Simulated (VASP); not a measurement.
# YIn (Pm-3m) in VASP: further runs, part 2 of 2

VASP 6.6.1. Earlier steps stand in the parts before.

### 5 Relaxation of cell and atoms, PBEsol, target pressure 7 GPa, at which the enthalpy is minimised

The input, INCAR:

```
  ALGO = Normal
  EDIFF = 1E-7
  EDIFFG = -0.002
  ENCUT = 600
  GGA = PS
  IBRION = 2
  ISIF = 3
  ISMEAR = -1
  LASPH = True
  LCHARG = False
  LREAL = False
  LWAVE = False
  NELM = 60
  NSW = 100
  PREC = Accurate
  PSTRESS = 70.0
  SIGMA = 0.1
```

The input, KPOINTS:

```
k-points
0
Gamma
  12 12 12
```

The input, POSCAR:

```
YIn
1.0
    3.7082130938      0.0000000000      0.0000000000
    0.0000000000      3.7082130938      0.0000000000
    0.0000000000      0.0000000000      3.7082130938
Y In
1 1
Direct
    0.5000000000      0.5000000000      0.5000000000
    0.0000000000      0.0000000000      0.0000000000
```

Started as:

```
> cat potpaw_PBE.64/Y_sv/POTCAR potpaw_PBE.64/In_d/POTCAR > POTCAR
> mpirun -np 1 vasp_std > vasp.out
```

Run time: 8.4 min. Hardware: 1 thread of Intel Xeon Platinum 8375C at 2.90GHz (Ice Lake), shared host; peak memory 0.27 GiB.

Results (log left out):

```yaml
Free_energy: -10.8455 eV
Relaxed_volume: 23.26 Å³/atom
Relaxed_cell: a = 3.597 Å, b = 3.597 Å, c = 3.597 Å, α = 90.00°, β = 90.00°, γ = 90.00°
Space_group_after_relaxing_to_0.1_Å: Pm-3m (No. 221)
Energy_change_on_relaxing_the_run_minimises_the_enthalpy: +44.7 meV/atom
Ionic_steps: 6
Pressure_after_relaxing: 7.0 GPa
Band_gap_on_the_k_mesh: zero (bands 12 and 13 overlap by 2.42 eV)
```

Step by step:
| step | energy change (eV) | largest force (eV/Å) | pressure (GPa) | volume (Å³) |
| --- | --- | --- | --- | --- |
| 1 | 0.0000 | 0.0000 | -0.03 | 50.99 |
| 2 | 0.3147 | 0.0000 | 15.01 | 43.17 |
| 3 | 0.0875 | 0.0000 | 6.91 | 46.57 |
| 4 | 0.0912 | 0.0000 | 7.08 | 46.49 |
| 5 | 0.0879 | 0.0000 | 6.93 | 46.56 |
| 6 | 0.0895 | 0.0000 | 7.00 | 46.53 |

Final structure:
```
Y In
1.0
     3.59663    0.00000    0.00000
     0.00000    3.59663    0.00000
     0.00000    0.00000    3.59663
Y In
1 1
Direct
  0.50000 0.50000 0.50000
  0.00000 0.00000 0.00000
```

Levels at points of the mesh, in eV from the Fermi level:
```tsv
k point	band 9	band 10	band 11	band 12	band 13	band 14	band 15	band 16
(0.00, 0.00, 0.00)	-14.39	-8.64	-0.47	-0.47	3.39	3.39	3.39	3.97
(0.50, 0.00, 0.00)	-14.34	-5.85	-4.47	-0.03	0.63	0.63	3.98	5.28
(0.50, 0.50, 0.00)	-14.23	-5.56	-1.48	-1.48	-0.36	2.42	2.42	5.40
(0.50, 0.50, 0.50)	-14.22	-2.92	-2.92	-2.92	-2.29	4.43	4.43	4.43
```

Caveat: the cell is relaxed towards a set pressure, so the run minimises the enthalpy, not the energy; the PAW data sets were made with another functional, which shifts forces and pressure a little; spin-orbit coupling is left out, which moves the levels of the heavy elements.

### 6 Relaxation of cell and atoms, PBEsol, target pressure 10 GPa, at which the enthalpy is minimised

The input, INCAR:

```
PREC = Accurate ; ENCUT = 600
EDIFF = 1E-6 ; ISMEAR = -1
SIGMA = 0.1 ; LREAL = F
LASPH = T ; NELM = 60
ALGO = Normal ; ISIF = 3
LWAVE = F ; LCHARG = F
GGA = PS ; IBRION = 2
NSW = 100 ; EDIFFG = -0.002
PSTRESS = 100.0
```

The input, KPOINTS:

```
regular mesh
0
Gamma
  12 12 12
```

POSCAR is that of step 5.

Potentials or basis: VASP PAW PBE potentials, release 64 (Y_sv, In_d).

Started as:

```
> cat potpaw_PBE.64/Y_sv/POTCAR potpaw_PBE.64/In_d/POTCAR > POTCAR
> mpirun -np 1 vasp_std > vasp.out
```

OUTCAR:

```text
PREC = Accurate
   ENCUT = 600
   EDIFF = 1E-6
   ISMEAR = -1
   LREAL = F
   LASPH = T
   NELM = 60
   ISIF = 3
   GGA = PS
   IBRION = 2
   NSW = 100
   EDIFFG = -0.002
   PSTRESS = 100.0

 ion  position               nearest neighbor table
   1  0.500  0.500  0.500-   2 3.21   2 3.21   2 3.21   2 3.21   2 3.21   2 3.21   2 3.21   2 3.21

   2  0.000  0.000  0.000-   1 3.21   1 3.21   1 3.21   1 3.21   1 3.21   1 3.21   1 3.21   1 3.21

  LATTYP: Found a simple cubic cell.
 ALAT       =     3.7082130938

  Lattice vectors:

 A1 = (   3.7082130938,   0.0000000000,   0.0000000000)
 A2 = (   0.0000000000,   3.7082130938,   0.0000000000)
 A3 = (   0.0000000000,   0.0000000000,   3.7082130938)

Analysis of symmetry for initial positions (statically):
=====================================================================
 Subroutine PRICEL returns:
 Original cell was already a primitive cell.

 Routine SETGRP: Setting up the symmetry group for a
 simple cubic supercell.

 Subroutine GETGRP returns: Found 48 space group operations
 (whereof 48 operations were pure point group operations)
 out of a pool of 48 trial point group operations.
[... 170 lines left out ...]
  --------------------------------------------------------------------------------------
  -------------------------------------------------------------------------------------
  Total       -0.0098680     -0.0098680     -0.0098680      0.0000000     -0.0000000      0.0000000
  in kB       -0.3100613     -0.3100613     -0.3100613      0.0000000     -0.0000000      0.0000000
  external PRESSURE =    -100.3100613 kB  Pullay stress =     100.0000000 kB
[... 215 lines left out ...]
--------------------------------------- Ionic step        7  -------------------------------------------

 number of electron      24.0000005 magnetization

 Free energy of the ion-electron system (eV)
  ---------------------------------------------------
  ext. energy  EPLUGINS =         0.00000000
  ---------------------------------------------------
  free energy    TOTEN  =       -10.77125770 eV

  energy without entropy =      -10.74474012  energy(sigma->0) =      -10.75799891

 E-fermi :   7.2721     XC(G=0): -11.1433

 val. band max:        7.2481635077   @ k =   0.2500   0.2500   0.2500
 cond. band min:       7.2859818603   @ k =   0.5000   0.0833   0.0000
 fundamental gap:      0.0378183525
 Fermi energy:         7.2721427879

 k-point     1 :       0.0000    0.0000    0.0000
  band No.  band energies     occupation
      1     -35.1228      2.00000
      2     -15.0718      2.00000
      3     -15.0718      2.00000
      4     -15.0718      2.00000
      5      -7.3167      2.00000
      6      -7.3167      2.00000
[... 433 lines left out ...]
      3     -15.3180      2.00000
      4     -15.0144      2.00000
      5      -7.2757      2.00000
      6      -7.2180      2.00000
[... 8 lines left out ...]
     15      10.0341      0.00000
     16      12.3349      0.00000

 [... further k-points ...]

------------------------ aborting loop because EDIFF is reached ----------------------------------------

  FORCE on cell =-STRESS in cart. coord.  units (eV):
  Direction    XX          YY          ZZ          XY          YZ          ZX
  --------------------------------------------------------------------------------------
  -------------------------------------------------------------------------------------
  Total        2.8162539      2.8162539      2.8162539      0.0000000     -0.0000000     -0.0000000
  in kB      100.0005042    100.0005042    100.0005042      0.0000000     -0.0000000     -0.0000000
  external PRESSURE =       0.0005042 kB  Pullay stress =     100.0000000 kB
[... 21 lines left out ...]
  energy  without entropy=      -10.7447401238  energy(sigma->0) =      -10.75799891

  enthalpy is  TOTEN    =        -7.9550180148 eV   P V=        2.8162396823

 reached required accuracy - stopping structural energy minimisation
```

OSZICAR:

```text
N       E                     dE             d eps       ncg     rms          rms(c)
DAV:   1     0.160852626773E+03    0.16085E+03   -0.13348E+04  2696   0.195E+03
DAV:   2    -0.242689572825E+00   -0.16110E+03   -0.15932E+03  2800   0.400E+02
DAV:   3    -0.111218817890E+02   -0.10879E+02   -0.10814E+02  4856   0.921E+01
[... 71 lines left out ...]
DAV:   4    -0.107712445502E+02   -0.66328E-05   -0.46514E-05  4232   0.392E-02    0.440E-02
DAV:   5    -0.107712535870E+02   -0.90368E-05   -0.13798E-05  4552   0.160E-02    0.185E-02
DAV:   6    -0.107712557334E+02   -0.21464E-05   -0.96397E-07  2200   0.713E-03    0.952E-03
DAV:   7    -0.107712576058E+02   -0.18724E-05   -0.18298E-06  2880   0.764E-03    0.165E-03
DAV:   8    -0.107712576971E+02   -0.91288E-07   -0.12370E-07  1352   0.475E-03
   7 F= -.79550180E+01 E0= -.79417592E+01  d E =-.784137E-04
```

It took 9.2 min on 1 thread of Intel Xeon Platinum 8375C at 2.90GHz (Ice Lake), shared host; peak memory 0.27 GiB.

Results:

```
Free energy                                                : -10.7713 eV
Relaxed volume                                             : 22.56 Å³/atom
Relaxed cell                                               : a = 3.560 Å, b = 3.560 Å, c = 3.560 Å, α = 90.00°, β = 90.00°, γ = 90.00°
Space group after relaxing (to 0.1 Å)                      : Pm-3m (No. 221)
Energy change on relaxing (the run minimises the enthalpy) : +81.8 meV/atom
Ionic steps                                                : 7
Pressure after relaxing                                    : 10.0 GPa
Band gap on the k mesh                                     : zero (bands 12 and 13 overlap by 2.31 eV)
```

Step by step:
| step | energy change (eV) | largest force (eV/Å) | pressure (GPa) | volume (Å³) |
| --- | --- | --- | --- | --- |
| 1 | 0.0000 | 0.0000 | -0.03 | 50.99 |
| 2 | 0.6984 | 0.0000 | 25.50 | 40.09 |
| 3 | 0.1562 | 0.0000 | 9.73 | 45.24 |
| 4 | 0.1630 | 0.0000 | 9.97 | 45.13 |
| 5 | 0.1700 | 0.0000 | 10.23 | 45.02 |
| 6 | 0.1580 | 0.0000 | 9.84 | 45.21 |
| 7 | 0.1637 | 0.0000 | 10.00 | 45.12 |

Final structure:
```yaml
crystal:
  lattice:
    - [3.56008, 0.00000, 0.00000]
    - [0.00000, 3.56008, 0.00000]
    - [0.00000, 0.00000, 3.56008]
  atoms:
    - { symbol: Y, position: [0.50000, 0.50000, 0.50000] }
    - { symbol: In, position: [0.00000, 0.00000, 0.00000] }
```

Levels at points of the mesh, in eV from the Fermi level:
| k point | band 8 | band 9 | band 10 | band 11 | band 12 | band 13 | band 14 | band 15 | band 16 |
| --- | --- | --- | --- | --- | --- | --- | --- | --- | --- |
| (0.00, 0.00, 0.00) | -14.42 | -14.42 | -8.77 | -0.50 | -0.50 | 3.52 | 3.52 | 3.52 | 4.09 |
| (0.50, 0.00, 0.00) | -14.41 | -14.36 | -5.87 | -4.55 | -0.07 | 0.64 | 0.64 | 4.09 | 5.47 |
| (0.50, 0.50, 0.00) | -14.48 | -14.25 | -5.64 | -1.46 | -1.46 | -0.34 | 2.49 | 2.49 | 5.58 |
| (0.50, 0.50, 0.50) | -14.24 | -14.24 | -3.02 | -3.02 | -3.02 | -2.21 | 4.63 | 4.63 | 4.63 |

Caveat: the cell is relaxed towards a set pressure, so the run minimises the enthalpy, not the energy; the PAW data sets were made with another functional, which shifts forces and pressure a little; spin-orbit coupling is left out, which moves the levels of the heavy elements.

### 7 The runs side by side

```tsv
cell	gap on the mesh (eV)	pressure (GPa)
relaxed to 1 GPa	none	1.0
relaxed to 2 GPa	none	2.0
relaxed to 4 GPa	none	4.0
relaxed to 7 GPa	none	7.0
relaxed to 10 GPa	none	10.0
```

Alike in all rows: task relaxation of cell and atoms; level PBEsol; potentials or basis VASP PAW PBE potentials, release 64 (Y_sv, In_d); no spin polarisation; k mesh 12 × 12 × 12; cutoff (eV) 600; smearing fermi-dirac 0.1 eV.

Caveats: the cell is relaxed towards a set pressure, so the run minimises the enthalpy, not the energy; the PAW data sets were made with another functional, which shifts forces and pressure a little; spin-orbit coupling is left out, which moves the levels of the heavy elements.

Absolute energies hang on the potentials; compare differences alone.

The gap in the log of VASP goes by the Fermi energy; the results here count the filled bands.